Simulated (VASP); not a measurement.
# GaIr (P1) in VASP: reference runs

How does GaIr come out in PBE? The cell is run as given.

Everything below comes from runs of VASP 6.6.1. Logs are shortened: lines on timing, memory, paths and dates and some standing lists are left out, and cuts for length are marked.

**1. The cell of the first run**

The typed cell holds 4 atoms: a = 4.248 Å, b = 4.248 Å, c = 4.248 Å, α = 60.00°, β = 60.00°, γ = 60.00°.

**2. Single point, PBE (all atoms moved at random, sigma 0.02 Å a component)**

Contents of INCAR:

```
SYSTEM = GaIr
PREC     = Accurate       ! precision mode
ENCUT    = 520            ! plane-wave cutoff, eV
EDIFF    = 1E-7           ! SCF threshold, eV
ISMEAR   = -1             ! smearing method
SIGMA    = 0.05           ! smearing width, eV
LREAL    = .FALSE.        ! projectors in reciprocal space
LASPH    = .TRUE.         ! aspherical terms in the spheres
NELM     = 80             ! most SCF steps
ALGO     = Normal         ! electronic algorithm
ISIF     = 2              ! what is computed and relaxed
LWAVE    = .FALSE.        ! write WAVECAR
LCHARG   = .FALSE.        ! write CHGCAR
GGA      = PE             ! functional
NBANDS   = 30             ! bands
```

Contents of KPOINTS:

```
Automatic mesh
0
G
  8 8 8
  0 0 0
```

Contents of POSCAR:

```
GaIr
1.0
   -3.0040000000      0.0000000000     -3.0040000000
    0.0000000000     -3.0040000000     -3.0040000000
   -3.0040000000     -3.0040000000      0.0000000000
Ga Ir
2 2
Direct
    0.4942277500      0.5027381900      0.4944977900
    0.0024540800      0.9992455300      0.0083582000
    0.2537558500      0.2496925300      0.2460849200
    0.7495623200      0.7483237500      0.7510590900
```

Potentials or basis: VASP PAW PBE potentials, release 64 (Ga_d, Ir).

On the command line:

```console
cat potpaw_PBE.64/Ga_d/POTCAR potpaw_PBE.64/Ir/POTCAR > POTCAR
mpirun -np 1 vasp_std > vasp.out
```

OUTCAR:

```text
SYSTEM = GaIr
   PREC = Accurate
   ENCUT = 520
   EDIFF = 1E-7
   ISMEAR = -1
   LREAL = .FALSE.
   LASPH = .TRUE.
   NELM = 80
   ISIF = 2
   GGA = PE

 ion  position               nearest neighbor table
   1  0.494  0.503  0.494-   3 2.57   4 2.58   4 2.58   3 2.59   3 2.61   4 2.62   4 2.63   3 2.63

   2  0.002  0.999  0.008-   3 2.57   4 2.58   4 2.59   3 2.60   4 2.60   3 2.60   4 2.64   3 2.64

   3  0.254  0.250  0.246-   2 2.57   1 2.57   1 2.59   2 2.60   2 2.60   1 2.61   1 2.63   2 2.64
                             4 2.99   4 2.99   4 3.00   4 3.01   4 3.01   4 3.02
   4  0.750  0.748  0.751-   2 2.58   1 2.58   1 2.58   2 2.59   2 2.60   1 2.62   1 2.63   2 2.64
                             3 2.99   3 2.99   3 3.00   3 3.01   3 3.01   3 3.02

  LATTYP: Found a face centered cubic cell.
 ALAT       =     6.0080000000

  Lattice vectors:

 A1 = (  -3.0040000000,   0.0000000000,  -3.0040000000)
 A2 = (   0.0000000000,  -3.0040000000,  -3.0040000000)
 A3 = (  -3.0040000000,  -3.0040000000,   0.0000000000)

Analysis of symmetry for initial positions (statically):
=====================================================================
 Subroutine PRICEL returns:
 Original cell was already a primitive cell.

 Routine SETGRP: Setting up the symmetry group for a
 face centered cubic supercell.

 Subroutine GETGRP returns: Found  1 space group operations
 (whereof  1 operations were pure point group operations)
 out of a pool of 48 trial point group operations.

The static configuration has the point symmetry C_1 .

Analysis of symmetry for dynamics (positions and initial velocities):
=====================================================================
 Subroutine PRICEL returns:
 Original cell was already a primitive cell.

 Routine SETGRP: Setting up the symmetry group for a
 face centered cubic supercell.

 Subroutine GETGRP returns: Found  1 space group operations
 (whereof  1 operations were pure point group operations)
 out of a pool of 48 trial point group operations.

The dynamic configuration has the point symmetry C_1 .

 Subroutine INISYM returns: Found  1 space group operations
 (whereof  1 operations are pure point group operations),
 and found     1 'primitive' translations

----------------------------------------------------------------------------------------

                                     Primitive cell

  volume of cell :      54.2163

  direct lattice vectors                    reciprocal lattice vectors
    -3.004000000  0.000000000 -3.004000000    -0.166444740  0.166444740 -0.166444740
     0.000000000 -3.004000000 -3.004000000     0.166444740 -0.166444740 -0.166444740
    -3.004000000 -3.004000000  0.000000000    -0.166444740 -0.166444740  0.166444740

  length of vectors
     4.248297541  4.248297541  4.248297541     0.288290747  0.288290747  0.288290747

  position of ions in fractional coordinates (direct lattice)
     0.494227750  0.502738190  0.494497790
     0.002454080  0.999245530  0.008358200
     0.253755850  0.249692530  0.246084920
     0.749562320  0.748323750  0.751059090

  ion indices of the primitive-cell ions
   primitive index   ion index
                 1           1
                 2           2
                 3           3
                 4           4

----------------------------------------------------------------------------------------

 KPOINTS: Automatic mesh

Automatic generation of k-mesh.
 Grid dimensions read from file:
 generate k-points for:    8    8    8

 Generating k-lattice:

  Cartesian coordinates                     Fractional coordinates (reciprocal lattice)
    -0.020805593  0.020805593 -0.020805593     0.125000000  0.000000000  0.000000000
     0.020805593 -0.020805593 -0.020805593     0.000000000  0.125000000  0.000000000
    -0.020805593 -0.020805593  0.020805593     0.000000000  0.000000000  0.125000000

  Length of vectors
     0.036036343  0.036036343  0.036036343

  Shift w.r.t. Gamma in fractional coordinates (k-lattice)
     0.000000000  0.000000000  0.000000000

 Subroutine IBZKPT returns following result:
 ===========================================

 Found    260 irreducible k-points:

 Following reciprocal coordinates:
            Coordinates               Weight
  0.000000  0.000000  0.000000      1.000000
  0.125000  0.000000  0.000000      2.000000
  0.000000  0.125000  0.000000      2.000000
  0.000000  0.000000  0.125000      2.000000
  0.125000  0.125000  0.125000      2.000000
  0.250000  0.000000  0.000000      2.000000
[... 16 lines left out ...]
  0.125000  0.000000  0.250000      2.000000
  0.125000  0.125000 -0.125000      2.000000
 [... further k-points ...]
   k-points           NKPTS =    260   k-points in BZ     NKDIM =    260   number of bands    NBANDS=     30
   number of dos      NEDOS =    301   number of ions     NIONS =      4
   total plane-waves  NPLWV =  32768
   dimension x,y,z NGX =    32 NGY =   32 NGZ =   32
   dimension x,y,z NGXF=    64 NGYF=   64 NGZF=   64
   ions per type =               2   2
   NGX,Y,Z   is equivalent  to a cutoff of  12.52, 12.52, 12.52 a.u.
   NGXF,Y,Z  is equivalent  to a cutoff of  25.04, 25.04, 25.04 a.u.
 SYSTEM =  GaIr
   PREC   = accura    normal or accurate (medium, high low for compatibility)
   ISTART =      0    job   : 0-new  1-cont  2-samecut
   ICHARG =      2    charge: 1-file 2-atom 10-const
   ISPIN  =      1    spin polarized calculation?
   LNONCOLLINEAR =      F non collinear calculations
   LSORBIT =      F    spin-orbit coupling
   LASPH  =      T    aspherical Exc in radial PAW
   ENCUT  =  520.0 eV  38.22 Ry    6.18 a.u.   7.90  7.90  7.90*2*pi/ulx,y,z
   NELM   =     80;   NELMIN=  2; NELMDL= -5     # of ELM steps
   EDIFF  = 0.1E-06   stopping-criterion for ELM
   LREAL  =      F    real-space projection
   EDIFFG = 0.1E-05   stopping-criterion for IOM
   NSW    =      0    number of steps for IOM
   IBRION =     -1    ionic relax: 0-MD 1-quasi-New 2-CG
   NFREE  =      0    steps in history (QN), initial steepest desc. (CG)
   ISIF   =      2    stress and relaxation
   ISYM   =      2    0-nonsym 1-usesym 2-fastsym
   POTIM  = 0.5000    time-step for ionic-motion
   TEBEG  =    0.0;   TEEND  =   0.0 temperature during run
   PSTRESS=    0.0 pullay stress
   NELECT =      44.0000    total number of electrons
   NUPDOWN=      -1.0000    fix difference up-down
   EMIN   =  10.00;   EMAX   =-10.00  energy-range for DOS
   EFERMI =   0.00;   METHOD = LEGACY
   ISMEAR =    -1;   SIGMA  =   0.05  broadening in eV -4-tet -1-fermi 0-gaus
   EFERMI_NEDOS =   21; number of points for ismear=-14 and -15
   IALGO  =     38    algorithm
   IMIX   =      4    mixing-type and parameters
     AMIX     =   0.40;   BMIX     =  1.00
     AMIX_MAG =   1.60;   BMIX_MAG =  1.00
  volume/ion in A,a.u.               =      13.55        91.47
  Fermi-wavevector in a.u.,A,eV,Ry     =   1.527035  2.885679 31.726574  2.331837
  Thomas-Fermi vector in A             =   2.634987
   LORBIT       =      0    0 simple, 1 ext, 2 COOP (PROOUT), +10 PAW based schemes
   GGA     = PE    functional components
   LHFCALC =     F    Hartree Fock is set to
   AEXX    =    0.0000 exact exchange contribution
   IVDW    =     0    specifies the selected vdW correction
   LEPSILON=     F    determine dielectric tensor
   LRPA    =     F    only Hartree local field effects (RPA)
 non-spin polarized calculation
  energy-cutoff  :      520.00
  volume of cell :       54.22
 maximum number of plane-waves:      1476
   NGX = 15   NGY = 15   NGZ = 15

 number of electron      44.0000000 magnetization

 Free energy of the ion-electron system (eV)
  ---------------------------------------------------
  ext. energy  EPLUGINS =         0.00000000
  ---------------------------------------------------
  free energy    TOTEN  =       -24.85866151 eV

  energy without entropy =      -24.84439521  energy(sigma->0) =      -24.85152836

 E-fermi :  10.2925     XC(G=0): -13.5202

 val. band max:       10.2916448593   @ k =   0.3750   0.2500   0.1250
 cond. band min:      10.2928549586   @ k =  -0.2500   0.1250  -0.1250
 fundamental gap:      0.0012100992
 Fermi energy:        10.2924998371

 k-point     1 :       0.0000    0.0000    0.0000
  band No.  band energies     occupation
      1      -5.4906      2.00000
      2      -5.4888      2.00000
      3      -5.3805      2.00000
      4      -5.3803      2.00000
      5      -5.3794      2.00000
      6      -5.2243      2.00000
[... 22 lines left out ...]
     29      16.6520      0.00000
     30      17.5151      0.00000

 k-point     2 :       0.1250    0.0000    0.0000
  band No.  band energies     occupation
      1      -5.4724      2.00000
      2      -5.4705      2.00000
      3      -5.3905      2.00000
      4      -5.3757      2.00000
      5      -5.3751      2.00000
      6      -5.2301      2.00000
[... 22 lines left out ...]
     29      17.0332      0.00000
     30      17.8800      0.00000

 k-point     3 :       0.0000    0.1250    0.0000
  band No.  band energies     occupation
      1      -5.4725      2.00000
      2      -5.4705      2.00000
      3      -5.3904      2.00000
      4      -5.3758      2.00000
      5      -5.3750      2.00000
      6      -5.2302      2.00000
[... 22 lines left out ...]
     29      17.0326      0.00000
     30      17.8827      0.00000

 k-point     4 :       0.0000    0.0000    0.1250
  band No.  band energies     occupation
      1      -5.4724      2.00000
      2      -5.4705      2.00000
      3      -5.3904      2.00000
      4      -5.3758      2.00000
      5      -5.3753      2.00000
      6      -5.2296      2.00000
[... 616 lines left out ...]
     29      17.5023      0.00000
     30      18.8687      0.00000

 k-point    23 :       0.1250    0.0000    0.2500
  band No.  band energies     occupation
      1      -5.4528      2.00000
      2      -5.4143      2.00000
      3      -5.4053      2.00000
      4      -5.3636      2.00000
      5      -5.3627      2.00000
      6      -5.2466      2.00000
[... 22 lines left out ...]
     29      17.4971      0.00000
     30      18.8706      0.00000

 k-point    24 :       0.1250    0.1250   -0.1250
  band No.  band energies     occupation
      1      -5.4545      2.00000
      2      -5.4155      2.00000
      3      -5.4042      2.00000
      4      -5.3633      2.00000
      5      -5.3615      2.00000
      6      -5.2482      2.00000
[... 22 lines left out ...]
     29      17.5037      0.00000
     30      18.8690      0.00000

 [... further k-points ...]

------------------------ aborting loop because EDIFF is reached ----------------------------------------

  FORCE on cell =-STRESS in cart. coord.  units (eV):
  Direction    XX          YY          ZZ          XY          YZ          ZX
  --------------------------------------------------------------------------------------
  -------------------------------------------------------------------------------------
  Total        4.7063130      4.7115356      4.7232899      0.0333143      0.0027642      0.0166788
  in kB      139.0790151    139.2333523    139.5807099      0.9844903      0.0816870      0.4928843
  external PRESSURE =     139.2976924 kB  Pullay stress =       0.0000000 kB

 VOLUME and BASIS-vectors are now :
 -----------------------------------------------------------------------------
  energy-cutoff  :      520.00
  volume of cell :       54.22
      direct lattice vectors                 reciprocal lattice vectors
    -3.004000000  0.000000000 -3.004000000    -0.166444740  0.166444740 -0.166444740
     0.000000000 -3.004000000 -3.004000000     0.166444740 -0.166444740 -0.166444740
    -3.004000000 -3.004000000  0.000000000    -0.166444740 -0.166444740  0.166444740

 POSITION                                       TOTAL-FORCE (eV/Angst)
 -----------------------------------------------------------------------------------
     -2.97013     -2.99570     -2.99489        -0.438892     -0.106591     -0.114711
     -0.03248     -3.02684     -3.00911         0.413318      0.298472      0.070597
     -1.50152     -1.48932     -1.51236        -0.006986     -0.175205      0.135788
     -4.50787     -4.50415     -4.49965         0.032559     -0.016676     -0.091675
 -----------------------------------------------------------------------------------
    total drift:                                0.000020      0.000052     -0.000014

  FREE ENERGIE OF THE ION-ELECTRON SYSTEM (eV)
  ---------------------------------------------------
  free  energy   TOTEN  =       -24.8586615070 eV

  energy  without entropy=      -24.8443952141  energy(sigma->0) =      -24.85152836
```

It took 2.4 min on 1 thread of Intel Xeon 6975P-C (Granite Rapids), shared host; peak memory 0.45 GiB.

What came out:

- Free energy: -24.8587 eV
- Pressure: 13.9 GPa
- Largest force: 0.515 eV/Å
- Band gap on the k mesh: none (metal or under the smearing width)

Forces in eV/Å, atoms in the order of the input:
```
Ga  -0.439 -0.107 -0.115
Ga   0.413  0.298  0.071
Ir  -0.007 -0.175  0.136
Ir   0.033 -0.017 -0.092
```

Stress tensor (GPa, compression positive):
```
13.91  0.10  0.05
 0.10 13.92  0.01
 0.05  0.01 13.96
```

Levels at points of the mesh, in eV from the Fermi level:
```
           k point  band 18  band 19  band 20  band 21  band 22  band 23  band 24  band 25  band 26  band 27
(0.00, 0.00, 0.00)    -1.57    -1.57    -1.54    -0.15    -0.15     3.30     3.32     3.39     3.76     3.83
(0.50, 0.00, 0.00)    -3.58    -3.25    -3.21    -3.16    -3.12     2.98     2.99     3.84     3.89     4.09
(0.00, 0.50, 0.00)    -3.61    -3.27    -3.19    -3.18    -3.10     2.98     2.99     3.82     3.91     4.07
(0.00, 0.00, 0.50)    -3.54    -3.24    -3.22    -3.16    -3.14     2.98     3.00     3.88     3.89     4.09
(0.50, 0.50, 0.50)    -3.51    -3.25    -3.22    -3.16    -3.12     2.98     3.00     3.88     3.95     4.02
(0.50, 0.50, 0.00)    -3.60    -3.59    -2.77    -2.77    -1.52    -0.26     0.19     2.83     3.50     8.33
(0.00, 0.50, 0.50)    -3.60    -3.60    -2.77    -2.77    -1.52    -0.26     0.19     2.84     3.50     8.34
(0.50, 0.00, 0.50)    -3.60    -3.60    -2.77    -2.77    -1.52    -0.26     0.19     2.84     3.50     8.35
```

Spin-orbit coupling is left out, which matters for the levels of Ir.
